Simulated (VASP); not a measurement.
# Co3Ir (Pm-3m) in VASP: notebook, part 2 of 2

VASP 6.6.1.

### 3 Single point, r2SCAN, collinear spin, ferromagnetic start

This run uses another cell than the first one, of 10.88 Å³/atom, 1.029 times its volume.

Contents of POSCAR:

```
Co3Ir
1.0
    3.5177039703      0.0000000000      0.0000000000
    0.0000000000      3.5177039703      0.0000000000
    0.0000000000      0.0000000000      3.5177039703
Co Ir
3 1
Direct
    0.0000000000      0.5000000000      0.5000000000
    0.5000000000      0.0000000000      0.5000000000
    0.5000000000      0.5000000000      0.0000000000
    0.0000000000      0.0000000000      0.0000000000
```

Contents of INCAR.step1:

```
  PREC = Accurate
  ENCUT = 520
  ISMEAR = -1
  SIGMA = 0.1
  LREAL = False
  LASPH = True
  NELM = 150
  ISPIN = 2
  MAGMOM = 2.5 2.5 2.5 0
  LMAXMIX = 4
  NBANDS = 30
  GGA = PE
  ALGO = Normal
  EDIFF = 1E-4
  LWAVE = True
  LCHARG = False
```

Contents of INCAR.step2:

```
  PREC = Accurate
  ENCUT = 520
  EDIFF = 1E-6
  ISMEAR = -1
  SIGMA = 0.1
  LREAL = False
  LASPH = True
  NELM = 150
  ALGO = Normal
  ISIF = 2
  LWAVE = False
  LCHARG = True
  ISPIN = 2
  MAGMOM = 2.5 2.5 2.5 0
  LORBIT = 11
  LMAXMIX = 4
  METAGGA = R2SCAN
  LMIXTAU = True
  LELF = True
  LVHAR = True
  NBANDS = 30
  ISTART = 1
```

Contents of KPOINTS:

```
Automatic mesh
0
Gamma
  7 7 7
```

Potentials or basis: VASP PAW PBE potentials, release 64 (Co, Ir).

The run is started by

```sh
> cat potpaw_PBE.64/Co/POTCAR potpaw_PBE.64/Ir/POTCAR > POTCAR
> cp INCAR.step1 INCAR
> mpirun -np 1 vasp_std > vasp.out
> cp INCAR.step2 INCAR
> mpirun -np 1 vasp_std > vasp.out
```

OUTCAR:

```text
PREC = Accurate
   ENCUT = 520
   EDIFF = 1E-6
   ISMEAR = -1
   LREAL = False
   LASPH = True
   NELM = 150
   ISIF = 2
   ISPIN = 2
   LORBIT = 11
   METAGGA = R2SCAN
   ISTART = 1

 ion  position               nearest neighbor table
   1  0.000  0.500  0.500-   2 2.49   3 2.49   4 2.49   3 2.49   4 2.49   2 2.49   4 2.49   4 2.49
                             2 2.49   3 2.49   3 2.49   2 2.49
   2  0.500  0.000  0.500-   1 2.49   3 2.49   4 2.49   3 2.49   4 2.49   1 2.49   3 2.49   3 2.49
                             1 2.49   4 2.49   4 2.49   1 2.49
   3  0.500  0.500  0.000-   1 2.49   2 2.49   4 2.49   1 2.49   2 2.49   2 2.49   4 2.49   2 2.49
                             1 2.49   4 2.49   1 2.49   4 2.49
[... 1547 lines left out ...]
     0.000000000  3.517703970  0.000000000     0.000000000  0.284276337  0.000000000
     0.000000000  0.000000000  3.517703970     0.000000000  0.000000000  0.284276337

 POSITION                                       TOTAL-FORCE (eV/Angst)
 -----------------------------------------------------------------------------------
      0.00000      1.75885      1.75885         0.000000      0.000000      0.000000
      1.75885      0.00000      1.75885         0.000000      0.000000      0.000000
      1.75885      1.75885      0.00000         0.000000      0.000000      0.000000
      0.00000      0.00000      0.00000         0.000000      0.000000      0.000000
 -----------------------------------------------------------------------------------
    total drift:                                0.000000      0.000000      0.000000

  FREE ENERGIE OF THE ION-ELECTRON SYSTEM (eV)
  ---------------------------------------------------
  free  energy   TOTEN  =       -91.6996851274 eV

  energy  without entropy=      -91.5617627196  energy(sigma->0) =      -91.63072392

 total charge

# of ion       s       p       d       tot
------------------------------------------
    1        0.528   0.642   7.273   8.443
    2        0.528   0.642   7.273   8.443
    3        0.528   0.642   7.273   8.443
    4        0.781   0.790   7.175   8.746
--------------------------------------------------
tot          2.366   2.717  28.993  34.076

 magnetization (x)

# of ion       s       p       d       tot
------------------------------------------
    1        0.000  -0.040   1.912   1.872
    2        0.000  -0.040   1.912   1.872
    3        0.000  -0.040   1.912   1.872
    4       -0.011  -0.088   0.795   0.696
--------------------------------------------------
tot         -0.010  -0.208   6.530   6.312
```

Run time: 3.8 min. Hardware: 1 thread of Intel Xeon 6975P-C (Granite Rapids), shared host; peak memory 0.2 GiB.

Results:

```
Free energy                                           : -91.6997 eV
Pressure                                              : 27.2 GPa
Net moment                                            : 6.19 μB per cell
Site moments                                          : Co +1.87; Ir +0.70 μB
Valence electrons inside the program's atomic spheres : Co 8.44; Ir 8.75
```

Levels at points of the mesh, in eV from the Fermi level:
Spin up:
| k point | band 19 | band 20 | band 21 | band 22 | band 23 | band 24 |
| --- | --- | --- | --- | --- | --- | --- |
| (0.00, 0.00, 0.00) | 0.45 | 0.45 | 0.45 | 2.41 | 2.41 | 2.41 |
Spin down:
| k point | band 13 | band 14 | band 15 | band 16 | band 17 | band 18 |
| --- | --- | --- | --- | --- | --- | --- |
| (0.00, 0.00, 0.00) | 1.23 | 1.23 | 1.23 | 1.50 | 1.93 | 1.93 |

Caveat: the PAW data sets were made with another functional, which shifts forces and pressure a little; spin-orbit coupling is left out, which moves the levels of the heavy elements.

### 4 Single point, r2SCAN, collinear spin, ferromagnetic start

This run uses another cell than the first one, of 11.19 Å³/atom, 1.058 times its volume.

Contents of POSCAR:

```
Co3Ir
1.0
    3.5504286772      0.0000000000      0.0000000000
    0.0000000000      3.5504286772      0.0000000000
    0.0000000000      0.0000000000      3.5504286772
Co Ir
3 1
Direct
    0.0000000000      0.5000000000      0.5000000000
    0.5000000000      0.0000000000      0.5000000000
    0.5000000000      0.5000000000      0.0000000000
    0.0000000000      0.0000000000      0.0000000000
```

Contents of INCAR.step1:

```
PREC = Accurate ; ENCUT = 520
ISMEAR = -1 ; SIGMA = 0.1
LREAL = F ; LASPH = T
NELM = 150 ; ISPIN = 2
MAGMOM = 2.5 2.5 2.5 0 ; LMAXMIX = 4
NBANDS = 30 ; GGA = PE
ALGO = Normal ; EDIFF = 1E-4
LWAVE = T ; LCHARG = F
```

Contents of INCAR.step2:

```
PREC = Accurate ; ENCUT = 520
EDIFF = 1E-6 ; ISMEAR = -1
SIGMA = 0.1 ; LREAL = F
LASPH = T ; NELM = 150
ALGO = Normal ; ISIF = 2
LWAVE = F ; LCHARG = T
ISPIN = 2 ; MAGMOM = 2.5 2.5 2.5 0
LORBIT = 11 ; LMAXMIX = 4
METAGGA = R2SCAN ; LMIXTAU = T
LELF = T ; LVHAR = T
NBANDS = 30 ; ISTART = 1
```

KPOINTS is that of step 3.

The run is started by

```sh
> cat potpaw_PBE.64/Co/POTCAR potpaw_PBE.64/Ir/POTCAR > POTCAR
> cp INCAR.step1 INCAR
> mpirun -np 1 vasp_std > vasp.out
> cp INCAR.step2 INCAR
> mpirun -np 1 vasp_std > vasp.out
```

It took 3.7 min on 1 thread of Intel Xeon 6975P-C (Granite Rapids), shared host; peak memory 0.2 GiB.

The run converged. Its results:

| Item | Value |
| --- | --- |
| Free energy | -91.8760 eV |
| Pressure | 18.9 GPa |
| Net moment | 6.42 μB per cell |
| Site moments | Co +1.94; Ir +0.74 μB |
| Valence electrons inside the program's atomic spheres | Co 8.37; Ir 8.67 |

Levels at points of the mesh, in eV from the Fermi level:
Spin up:
| k point | band 18 | band 19 | band 20 | band 21 | band 22 | band 23 | band 24 | band 25 |
| --- | --- | --- | --- | --- | --- | --- | --- | --- |
| (0.00, 0.00, 0.00) | -0.87 | 0.32 | 0.32 | 0.32 | 2.32 | 2.32 | 2.32 | 9.02 |
Spin down:
| k point | band 10 | band 11 | band 12 | band 13 | band 14 | band 15 | band 16 | band 17 | band 18 | band 19 |
| --- | --- | --- | --- | --- | --- | --- | --- | --- | --- | --- |
| (0.00, 0.00, 0.00) | -1.68 | 0.60 | 0.60 | 1.10 | 1.10 | 1.10 | 1.56 | 1.95 | 1.95 | 2.02 |

Caveat: the PAW data sets were made with another functional, which shifts forces and pressure a little; spin-orbit coupling is left out, which moves the levels of the heavy elements.

### 5 Summary

```tsv
cell	gap on the mesh (eV)	pressure (GPa)	moment (μB)
a = 3.484 Å, 4 atoms	none	36.8	5.92
a = 3.518 Å, 4 atoms	none	27.2	6.19
a = 3.550 Å, 4 atoms	none	18.9	6.42
```

Alike in all rows: task single point; level r2SCAN; potentials or basis VASP PAW PBE potentials, release 64 (Co, Ir); spin collinear, ferromagnetic start; k mesh 7 × 7 × 7; cutoff (eV) 520; smearing fermi-dirac 0.1 eV.

Caveats: the PAW data sets were made with another functional, which shifts forces and pressure a little; spin-orbit coupling is left out, which moves the levels of the heavy elements.

Absolute energies hang on the potentials; compare differences alone.
